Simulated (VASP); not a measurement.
# Si in VASP: single point with PBE

Aim: the single point of Si with PBE.

All numbers are computed with VASP 6.6.1; they aren't measurements. Logs are shortened: lines on timing, memory, paths and dates and some standing lists are left out, and cuts for length are marked.

### Step 1. The cell of the first run

The typed cell holds 2 atoms: a = 4.122 Å, b = 4.122 Å, c = 2.651 Å, α = 90.00°, β = 90.00°, γ = 120.00°.

### Step 2. Single point, PBE

POSCAR

```
Si
1.0
    4.1223622925      0.0000000000      0.0000000000
   -2.0611811462      3.5700704689      0.0000000000
    0.0000000000      0.0000000000      2.6511372754
Si
2
Direct
    0.6666666667      0.3333333333     -0.0000226745
    0.3333333333      0.6666666667      1.0000226745
```

INCAR.step1

```
  PREC = Accurate
  ENCUT = 520
  EDIFF = 1E-6
  ISMEAR = 0
  SIGMA = 0.1
  LREAL = F
  LASPH = T
  NELM = 100
  ALGO = Normal
  ISIF = 2
  LWAVE = F
  LCHARG = T
  GGA = PE
  NBANDS = 11
```

KPOINTS.step1

```
regular mesh
0
Gamma
  18 18 20
```

INCAR.step2

```
  PREC = Accurate
  ENCUT = 520
  EDIFF = 1E-6
  ISMEAR = -5
  SIGMA = 0.1
  LREAL = F
  LASPH = T
  NELM = 100
  ALGO = Normal
  ISIF = 2
  LWAVE = F
  LCHARG = F
  GGA = PE
  LORBIT = 11
  NEDOS = 2001
  ICHARG = 11
```

KPOINTS.step2

```
regular mesh
0
Gamma
  27 27 30
```

Potentials or basis: VASP PAW PBE potentials, release 64 (Si).

Run with:

```
> cat potpaw_PBE.64/Si/POTCAR > POTCAR
> cp INCAR.step1 INCAR
> cp KPOINTS.step1 KPOINTS
> mpirun -np 1 vasp_std > vasp.out
> cp INCAR.step2 INCAR
> cp KPOINTS.step2 KPOINTS
> mpirun -np 1 vasp_std > vasp.out
```

OUTCAR:

```text
PREC = Accurate
   ENCUT = 520
   EDIFF = 1E-6
   ISMEAR = -5
   LREAL = F
   LASPH = T
   NELM = 100
   ISIF = 2
   GGA = PE
   LORBIT = 11
   ICHARG = 11

 ion  position               nearest neighbor table
   1  0.667  0.333  1.000-   2 2.38   2 2.38   2 2.38
   2  0.333  0.667  0.000-   1 2.38   1 2.38   1 2.38

  LATTYP: Found a hexagonal cell.
 ALAT       =     4.1223622925
 C/A-ratio  =     0.6431111793

  Lattice vectors:

 A1 = (   4.1223622925,   0.0000000000,   0.0000000000)
 A2 = (  -2.0611811462,   3.5700704689,   0.0000000000)
 A3 = (   0.0000000000,   0.0000000000,   2.6511372754)

Analysis of symmetry for initial positions (statically):
=====================================================================
 Subroutine PRICEL returns:
 Original cell was already a primitive cell.

 Routine SETGRP: Setting up the symmetry group for a
 hexagonal supercell.

 Subroutine GETGRP returns: Found 12 space group operations
 (whereof 12 operations were pure point group operations)
 out of a pool of 24 trial point group operations.

The static configuration has the point symmetry D_3d.

Analysis of symmetry for dynamics (positions and initial velocities):
=====================================================================
 Subroutine PRICEL returns:
 Original cell was already a primitive cell.

 Routine SETGRP: Setting up the symmetry group for a
 hexagonal supercell.

 Subroutine GETGRP returns: Found 12 space group operations
 (whereof 12 operations were pure point group operations)
 out of a pool of 24 trial point group operations.

The dynamic configuration has the point symmetry D_3d.

 Subroutine INISYM returns: Found 12 space group operations
 (whereof 12 operations are pure point group operations),
 and found     1 'primitive' translations

----------------------------------------------------------------------------------------

                                     Primitive cell

  volume of cell :      39.0171

  direct lattice vectors                    reciprocal lattice vectors
     4.122362293  0.000000000  0.000000000     0.242579358  0.140053258  0.000000000
    -2.061181146  3.570070469  0.000000000     0.000000000  0.280106516  0.000000000
[... 89 lines left out ...]
   EDIFFG = 0.1E-04   stopping-criterion for IOM
   NSW    =      0    number of steps for IOM
   IBRION =     -1    ionic relax: 0-MD 1-quasi-New 2-CG
   NFREE  =      0    steps in history (QN), initial steepest desc. (CG)
   ISIF   =      2    stress and relaxation
   ISYM   =      2    0-nonsym 1-usesym 2-fastsym
   POTIM  = 0.5000    time-step for ionic-motion
   TEBEG  =    0.0;   TEEND  =   0.0 temperature during run
   PSTRESS=    0.0 pullay stress
   NELECT =       8.0000    total number of electrons
   NUPDOWN=      -1.0000    fix difference up-down
   EMIN   =  10.00;   EMAX   =-10.00  energy-range for DOS
   EFERMI =   0.00;   METHOD = LEGACY
   ISMEAR =    -5;   SIGMA  =   0.10  broadening in eV -4-tet -1-fermi 0-gaus
   EFERMI_NEDOS =   21; number of points for ismear=-14 and -15
   IALGO  =     38    algorithm
   IMIX   =      4    mixing-type and parameters
     AMIX     =   0.40;   BMIX     =  1.00
     AMIX_MAG =   1.60;   BMIX_MAG =  1.00
  volume/ion in A,a.u.               =      19.51       131.65
  Fermi-wavevector in a.u.,A,eV,Ry     =   0.965354  1.824254 12.679373  0.931908
  Thomas-Fermi vector in A             =   2.095063
   LORBIT       =     11    0 simple, 1 ext, 2 COOP (PROOUT), +10 PAW based schemes
   GGA     = PE    functional components
   LHFCALC =     F    Hartree Fock is set to
   AEXX    =    0.0000 exact exchange contribution
   IVDW    =     0    specifies the selected vdW correction
   LEPSILON=     F    determine dielectric tensor
   LRPA    =     F    only Hartree local field effects (RPA)
 non-spin polarized calculation
 Fermi weights with tetrahedron method with Bloechl corrections
  energy-cutoff  :      520.00
  volume of cell :       39.02
 maximum number of plane-waves:      1102
 NGX is ok and might be reduce to    32

 number of electron       8.0000000 magnetization

 Free energy of the ion-electron system (eV)
  ---------------------------------------------------
  ext. energy  EPLUGINS =         0.00000000
  ---------------------------------------------------
  free energy    TOTEN  =       -10.07229923 eV

  energy without entropy =      -10.07229923  energy(sigma->0) =      -10.07229923

 E-fermi :   6.1569     XC(G=0):  -9.5960

 val. band max:        6.1965784180   @ k =  -0.0741   0.4815   0.2667
 cond. band min:       6.1097469748   @ k =   0.0000   0.1481   0.2333
 fundamental gap:     -0.0868314432
 Fermi energy:         6.1569297163

 k-point     1 :       0.0000    0.0000    0.0000
  band No.  band energies     occupation
      1      -6.1401      2.00000
      2       3.3024      2.00000
      3       3.3024      2.00000
      4       3.4096      2.00000
      5       7.4315      0.00000
      6       7.4315      0.00000
      7      11.7471      0.00000
      8      12.5958      0.00000
[... 243 lines left out ...]
 k-point    24 :       0.3704    0.0370    0.0000
  band No.  band energies     occupation
      1      -4.7471      2.00000
      2      -1.9679      2.00000
      3       2.1522      2.00000
      4       5.0950      2.00000
      5      10.6340      0.00000
      6      11.8297      0.00000
      7      13.7112      0.00000
      8      14.1372      0.00000

 [... further k-points ...]
[... 5 lines left out ...]
  --------------------------------------------------------------------------------------
  -------------------------------------------------------------------------------------
  Total       -0.0246415     -0.0246415      0.0404596     -0.0000000     -0.0000000      0.0000000
  in kB       -1.0118665     -1.0118665      1.6614119     -0.0000000     -0.0000000      0.0000000
  external PRESSURE =      -0.1207737 kB  Pullay stress =       0.0000000 kB

 VOLUME and BASIS-vectors are now :
 -----------------------------------------------------------------------------
  energy-cutoff  :      520.00
  volume of cell :       39.02
      direct lattice vectors                 reciprocal lattice vectors
     4.122362293  0.000000000  0.000000000     0.242579358  0.140053258  0.000000000
    -2.061181146  3.570070469  0.000000000     0.000000000  0.280106516  0.000000000
     0.000000000  0.000000000  2.651137275     0.000000000  0.000000000  0.377196613

 POSITION                                       TOTAL-FORCE (eV/Angst)
 -----------------------------------------------------------------------------------
      2.06118      1.19002      2.65108         0.000000     -0.000000      0.000061
     -0.00000      2.38005      0.00006        -0.000000      0.000000     -0.000061
 -----------------------------------------------------------------------------------
    total drift:                               -0.000000      0.000000      0.000000

  FREE ENERGIE OF THE ION-ELECTRON SYSTEM (eV)
  ---------------------------------------------------
  free  energy   TOTEN  =       -10.0722992252 eV

  energy  without entropy=      -10.0722992252  energy(sigma->0) =      -10.07229923

 total charge

# of ion       s       p       d       tot
------------------------------------------
    1        0.793   0.840   0.000   1.632
    2        0.793   0.840   0.000   1.632
--------------------------------------------------
tot          1.585   1.679   0.000   3.265
```

OSZICAR.step1:

```text
N       E                     dE             d eps       ncg     rms          rms(c)
DAV:   1     0.854078713095E+01    0.85408E+01   -0.33391E+03 14324   0.592E+02
DAV:   2    -0.958339592689E+01   -0.18124E+02   -0.17337E+02 18805   0.852E+01
DAV:   3    -0.101692385848E+02   -0.58584E+00   -0.58076E+00 18440   0.132E+01
DAV:   4    -0.101737643106E+02   -0.45257E-02   -0.45241E-02 17414   0.142E+00
DAV:   5    -0.101738075421E+02   -0.43231E-04   -0.43231E-04 18322   0.129E-01    0.414E+00
DAV:   6    -0.101104765341E+02    0.63331E-01   -0.28281E-02 16486   0.696E-01    0.247E+00
DAV:   7    -0.100775522304E+02    0.32924E-01   -0.60187E-02 16322   0.108E+00    0.130E-01
DAV:   8    -0.100782692583E+02   -0.71703E-03   -0.27253E-03 16421   0.289E-01    0.591E-02
DAV:   9    -0.100783583532E+02   -0.89095E-04   -0.92599E-05 17786   0.572E-02    0.449E-02
DAV:  10    -0.100783816973E+02   -0.23344E-04   -0.28069E-05 16479   0.273E-02    0.629E-03
DAV:  11    -0.100783816858E+02    0.11502E-07   -0.65411E-07 16782   0.442E-03
   1 F= -.10078382E+02 E0= -.10076299E+02  d E =-.416488E-02
```

Wall time 2.6 min (1 thread of Intel Xeon 6975P-C (Granite Rapids), shared host); peak memory 0.64 GiB.

What came out:

```
Valence electrons inside the program's atomic spheres : Si 1.63
```

Levels at points of the mesh, in eV from the Fermi level:
| k point | band 1 | band 2 | band 3 | band 4 | band 5 | band 6 | band 7 | band 8 |
| --- | --- | --- | --- | --- | --- | --- | --- | --- |
| (0.00, 0.00, 0.00) | -12.30 | -2.85 | -2.85 | -2.75 | 1.27 | 1.27 | 5.59 | 6.44 |
| (0.00, 0.00, 0.50) | -8.38 | -5.87 | -0.14 | -0.14 | 1.21 | 3.19 | 4.33 | 4.33 |

Caveat: tetrahedron occupations give inexact forces and stress in metals.
